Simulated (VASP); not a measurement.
# HfRh3 (Pm-3m) in VASP: further runs

HfRh3 is run at these levels: PBEsol; tasks: single point.

Everything below comes from runs of VASP 6.6.1. Logs are shortened: lines on timing, memory, paths and dates and some standing lists are left out, and cuts for length are marked.

## 1. The cell of the first run

Symmetry: Pm-3m, No. 221, cubic system. The conventional cell has a = 3.885 Å, b = 3.885 Å, c = 3.885 Å, α = 90.00°, β = 90.00°, γ = 90.00°. Hf (site symmetry m-3m) has 12 Rh at 2.75 Å within 3.6 Å. Rh (site symmetry 4/mmm) has 4 Hf at 2.75 Å and 8 Rh at 2.75 Å within 3.6 Å.

## 2. Single point, PBEsol

File INCAR:

```
SYSTEM = HfRh3
ALGO = Normal ; EDIFF = 1E-7
ENCUT = 520 ; GGA = PS
ISIF = 2 ; ISMEAR = 1
LASPH = .TRUE. ; LCHARG = .FALSE.
LREAL = .FALSE. ; LWAVE = .FALSE.
NBANDS = 36 ; NELM = 100
PREC = Accurate ; SIGMA = 0.1
```

File KPOINTS:

```
k-points
0
G
  6 6 6
  0 0 0
```

File POSCAR:

```
HfRh3
1.0
    3.8847508870      0.0000000000      0.0000000000
    0.0000000000      3.8847508870      0.0000000000
    0.0000000000      0.0000000000      3.8847508870
Hf Rh
1 3
Direct
    0.0000000000      0.0000000000      0.0000000000
    0.0000000000      0.5000000000      0.5000000000
    0.5000000000      0.0000000000      0.5000000000
    0.5000000000      0.5000000000      0.0000000000
```

Potentials or basis: VASP PAW PBE potentials, release 64 (Hf_pv, Rh_pv).

Started as:

```sh
cat potpaw_PBE.64/Hf_pv/POTCAR potpaw_PBE.64/Rh_pv/POTCAR > POTCAR
mpirun -np 1 vasp_std > vasp.out
```

OUTCAR:

```text
SYSTEM = HfRh3
   EDIFF = 1E-7
   ENCUT = 520
   GGA = PS
   ISIF = 2
   ISMEAR = 1
   LASPH = .TRUE.
   LREAL = .FALSE.
   NELM = 100
   PREC = Accurate

 ion  position               nearest neighbor table
   1  0.000  0.000  0.000-   2 2.75   3 2.75   4 2.75   2 2.75   3 2.75   2 2.75   4 2.75   2 2.75
                             3 2.75   4 2.75   3 2.75   4 2.75
   2  0.000  0.500  0.500-   1 2.75   3 2.75   4 2.75   1 2.75   4 2.75   1 2.75   3 2.75   1 2.75
                             3 2.75   4 2.75   4 2.75   3 2.75
   3  0.500  0.000  0.500-   1 2.75   2 2.75   4 2.75   1 2.75   4 2.75   2 2.75   4 2.75   4 2.75
                             1 2.75   2 2.75   1 2.75   2 2.75
   4  0.500  0.500  0.000-   1 2.75   2 2.75   3 2.75   2 2.75   3 2.75   1 2.75   3 2.75   3 2.75
                             1 2.75   2 2.75   2 2.75   1 2.75

  LATTYP: Found a simple cubic cell.
 ALAT       =     3.8847508870

  Lattice vectors:

 A1 = (   3.8847508870,   0.0000000000,   0.0000000000)
 A2 = (   0.0000000000,   3.8847508870,   0.0000000000)
 A3 = (   0.0000000000,   0.0000000000,   3.8847508870)

Analysis of symmetry for initial positions (statically):
=====================================================================
 Subroutine PRICEL returns:
 Original cell was already a primitive cell.

 Routine SETGRP: Setting up the symmetry group for a
 simple cubic supercell.

 Subroutine GETGRP returns: Found 48 space group operations
 (whereof 48 operations were pure point group operations)
 out of a pool of 48 trial point group operations.

The static configuration has the point symmetry O_h .

Analysis of symmetry for dynamics (positions and initial velocities):
=====================================================================
 Subroutine PRICEL returns:
 Original cell was already a primitive cell.

 Routine SETGRP: Setting up the symmetry group for a
 simple cubic supercell.

 Subroutine GETGRP returns: Found 48 space group operations
 (whereof 48 operations were pure point group operations)
 out of a pool of 48 trial point group operations.

The dynamic configuration has the point symmetry O_h .

 Subroutine INISYM returns: Found 48 space group operations
 (whereof 48 operations are pure point group operations),
 and found     1 'primitive' translations

----------------------------------------------------------------------------------------

                                     Primitive cell

  volume of cell :      58.6259

  direct lattice vectors                    reciprocal lattice vectors
     3.884750887  0.000000000  0.000000000     0.257416763  0.000000000  0.000000000
     0.000000000  3.884750887  0.000000000     0.000000000  0.257416763  0.000000000
     0.000000000  0.000000000  3.884750887     0.000000000  0.000000000  0.257416763

  length of vectors
     3.884750887  3.884750887  3.884750887     0.257416763  0.257416763  0.257416763

  position of ions in fractional coordinates (direct lattice)
     0.000000000  0.000000000  0.000000000
     0.000000000  0.500000000  0.500000000
     0.500000000  0.000000000  0.500000000
     0.500000000  0.500000000  0.000000000

  ion indices of the primitive-cell ions
   primitive index   ion index
                 1           1
                 2           2
                 3           3
                 4           4

----------------------------------------------------------------------------------------

 KPOINTS: k-points

Automatic generation of k-mesh.
 Grid dimensions read from file:
 generate k-points for:    6    6    6

 Generating k-lattice:

  Cartesian coordinates                     Fractional coordinates (reciprocal lattice)
     0.042902794  0.000000000  0.000000000     0.166666667  0.000000000  0.000000000
     0.000000000  0.042902794  0.000000000     0.000000000  0.166666667  0.000000000
     0.000000000  0.000000000  0.042902794     0.000000000  0.000000000  0.166666667

  Length of vectors
     0.042902794  0.042902794  0.042902794

  Shift w.r.t. Gamma in fractional coordinates (k-lattice)
     0.000000000  0.000000000  0.000000000

 Subroutine IBZKPT returns following result:
 ===========================================

 Found     20 irreducible k-points:

 Following reciprocal coordinates:
            Coordinates               Weight
  0.000000  0.000000  0.000000      1.000000
  0.166667  0.000000  0.000000      6.000000
  0.333333  0.000000  0.000000      6.000000
  0.500000  0.000000  0.000000      3.000000
  0.166667  0.166667  0.000000     12.000000
  0.333333  0.166667  0.000000     24.000000
[... 12 lines left out ...]
  0.500000  0.500000  0.333333      6.000000
  0.500000  0.500000  0.500000      1.000000
   k-points           NKPTS =     20   k-points in BZ     NKDIM =     20   number of bands    NBANDS=     36
   number of dos      NEDOS =    301   number of ions     NIONS =      4
   total plane-waves  NPLWV =  27000
   dimension x,y,z NGX =    30 NGY =   30 NGZ =   30
   dimension x,y,z NGXF=    60 NGYF=   60 NGZF=   60
   ions per type =               1   3
   NGX,Y,Z   is equivalent  to a cutoff of  12.84, 12.84, 12.84 a.u.
   NGXF,Y,Z  is equivalent  to a cutoff of  25.68, 25.68, 25.68 a.u.
 SYSTEM =  HfRh3
   PREC   = accura    normal or accurate (medium, high low for compatibility)
   ISTART =      0    job   : 0-new  1-cont  2-samecut
   ICHARG =      2    charge: 1-file 2-atom 10-const
   ISPIN  =      1    spin polarized calculation?
   LNONCOLLINEAR =      F non collinear calculations
   LSORBIT =      F    spin-orbit coupling
   LASPH  =      T    aspherical Exc in radial PAW
   ENCUT  =  520.0 eV  38.22 Ry    6.18 a.u.   7.22  7.22  7.22*2*pi/ulx,y,z
   NELM   =    100;   NELMIN=  2; NELMDL= -5     # of ELM steps
   EDIFF  = 0.1E-06   stopping-criterion for ELM
   LREAL  =      F    real-space projection
   EDIFFG = 0.1E-05   stopping-criterion for IOM
   NSW    =      0    number of steps for IOM
   IBRION =     -1    ionic relax: 0-MD 1-quasi-New 2-CG
   NFREE  =      0    steps in history (QN), initial steepest desc. (CG)
   ISIF   =      2    stress and relaxation
   ISYM   =      2    0-nonsym 1-usesym 2-fastsym
   POTIM  = 0.5000    time-step for ionic-motion
   TEBEG  =    0.0;   TEEND  =   0.0 temperature during run
   PSTRESS=    0.0 pullay stress
   NELECT =      55.0000    total number of electrons
   NUPDOWN=      -1.0000    fix difference up-down
   EMIN   =  10.00;   EMAX   =-10.00  energy-range for DOS
   EFERMI =   0.00;   METHOD = LEGACY
   ISMEAR =     1;   SIGMA  =   0.10  broadening in eV -4-tet -1-fermi 0-gaus
   EFERMI_NEDOS =   21; number of points for ismear=-14 and -15
   IALGO  =     38    algorithm
   IMIX   =      4    mixing-type and parameters
     AMIX     =   0.40;   BMIX     =  1.00
     AMIX_MAG =   1.60;   BMIX_MAG =  1.00
  volume/ion in A,a.u.               =      14.66        98.91
  Fermi-wavevector in a.u.,A,eV,Ry     =   1.602627  3.028527 34.945400  2.568414
  Thomas-Fermi vector in A             =   2.699418
   LORBIT       =      0    0 simple, 1 ext, 2 COOP (PROOUT), +10 PAW based schemes
   GGA     = PS    functional components
   LHFCALC =     F    Hartree Fock is set to
   AEXX    =    0.0000 exact exchange contribution
   IVDW    =     0    specifies the selected vdW correction
   LEPSILON=     F    determine dielectric tensor
   LRPA    =     F    only Hartree local field effects (RPA)
 non-spin polarized calculation
 Methfessel and Paxton  Order N= 1 SIGMA  =   0.10
  energy-cutoff  :      520.00
  volume of cell :       58.63
 maximum number of plane-waves:      1596
 NGX is ok and might be reduce to    30
   NGX = 15   NGY = 15   NGZ = 15

 number of electron      55.0000034 magnetization

 Free energy of the ion-electron system (eV)
  ---------------------------------------------------
  ext. energy  EPLUGINS =         0.00000000
  ---------------------------------------------------
  free energy    TOTEN  =       -37.92109326 eV

  energy without entropy =      -37.91730001  energy(sigma->0) =      -37.91982884

 E-fermi :   9.8585     XC(G=0): -13.7289

 val. band max:        9.8525896732   @ k =   0.3333   0.0000   0.0000
 cond. band min:       9.8692572980   @ k =   0.3333   0.1667   0.1667
 fundamental gap:      0.0166676248
 Fermi energy:         9.8585378481

 k-point     1 :       0.0000    0.0000    0.0000
  band No.  band energies     occupation
      1     -36.4663      2.00000
      2     -36.4663      2.00000
      3     -36.4663      2.00000
      4     -36.2340      2.00000
      5     -36.2340      2.00000
      6     -36.2340      2.00000
[... 28 lines left out ...]
     35      16.0702      0.00000
     36      16.0702      0.00000

 k-point     2 :       0.1667    0.0000    0.0000
  band No.  band energies     occupation
      1     -36.4505      2.00000
      2     -36.4505      2.00000
      3     -36.4407      2.00000
      4     -36.2389      2.00000
      5     -36.2389      2.00000
      6     -36.2356      2.00000
[... 28 lines left out ...]
     35      16.7326      0.00000
     36      16.7326      0.00000

 k-point     3 :       0.3333    0.0000    0.0000
  band No.  band energies     occupation
      1     -36.4122      2.00000
      2     -36.4122      2.00000
      3     -36.3718      2.00000
      4     -36.2552      2.00000
      5     -36.2552      2.00000
      6     -36.2388      2.00000
[... 28 lines left out ...]
     35      18.5397      0.00000
     36      18.5397      0.00000
[... 586 lines left out ...]
 k-point    19 :       0.5000    0.5000    0.3333
  band No.  band energies     occupation
      1     -36.5303      2.00000
      2     -36.4535      2.00000
      3     -36.4309      2.00000
      4     -36.4309      2.00000
      5     -36.1178      2.00000
      6     -36.1178      2.00000
[... 28 lines left out ...]
     35      14.8162      0.00000
     36      15.9354      0.00000

 k-point    20 :       0.5000    0.5000    0.5000
  band No.  band energies     occupation
      1     -36.5603      2.00000
      2     -36.4557      2.00000
      3     -36.4557      2.00000
      4     -36.4557      2.00000
      5     -36.0942      2.00000
      6     -36.0942      2.00000
[... 28 lines left out ...]
     35      15.2613      0.00000
     36      15.2613      0.00000

------------------------ aborting loop because EDIFF is reached ----------------------------------------

  FORCE on cell =-STRESS in cart. coord.  units (eV):
  Direction    XX          YY          ZZ          XY          YZ          ZX
  --------------------------------------------------------------------------------------
  -------------------------------------------------------------------------------------
  Total        0.3289747      0.3289747      0.3289747     -0.0000000     -0.0000000     -0.0000000
  in kB        8.9904944      8.9904944      8.9904944     -0.0000000     -0.0000000     -0.0000000
  external PRESSURE =       8.9904944 kB  Pullay stress =       0.0000000 kB

 VOLUME and BASIS-vectors are now :
 -----------------------------------------------------------------------------
  energy-cutoff  :      520.00
  volume of cell :       58.63
      direct lattice vectors                 reciprocal lattice vectors
     3.884750887  0.000000000  0.000000000     0.257416763  0.000000000  0.000000000
     0.000000000  3.884750887  0.000000000     0.000000000  0.257416763  0.000000000
     0.000000000  0.000000000  3.884750887     0.000000000  0.000000000  0.257416763

 POSITION                                       TOTAL-FORCE (eV/Angst)
 -----------------------------------------------------------------------------------
      0.00000      0.00000      0.00000         0.000000      0.000000      0.000000
      0.00000      1.94238      1.94238         0.000000      0.000000      0.000000
      1.94238      0.00000      1.94238         0.000000      0.000000      0.000000
      1.94238      1.94238      0.00000         0.000000      0.000000      0.000000
 -----------------------------------------------------------------------------------
    total drift:                                0.000000      0.000000     -0.000000

  FREE ENERGIE OF THE ION-ELECTRON SYSTEM (eV)
  ---------------------------------------------------
  free  energy   TOTEN  =       -37.9210932551 eV

  energy  without entropy=      -37.9173000134  energy(sigma->0) =      -37.91982884
```

Run time: 38 s. Hardware: 1 thread of Intel Xeon Platinum 8488C (Sapphire Rapids), shared host; peak memory 0.18 GiB.

What came out:

```yaml
Free_energy: -37.9211 eV
Pressure: 0.9 GPa
Band_gap_on_the_k_mesh: zero (an odd number of electrons rules out a gap without spin polarisation)
```

Caveat: the PAW data sets were made with another functional, which shifts forces and pressure a little; spin-orbit coupling is left out, which moves the levels of the heavy elements.

[end of part 1 of 3]

The gap in the log of VASP goes by the Fermi energy; the results here count the filled bands.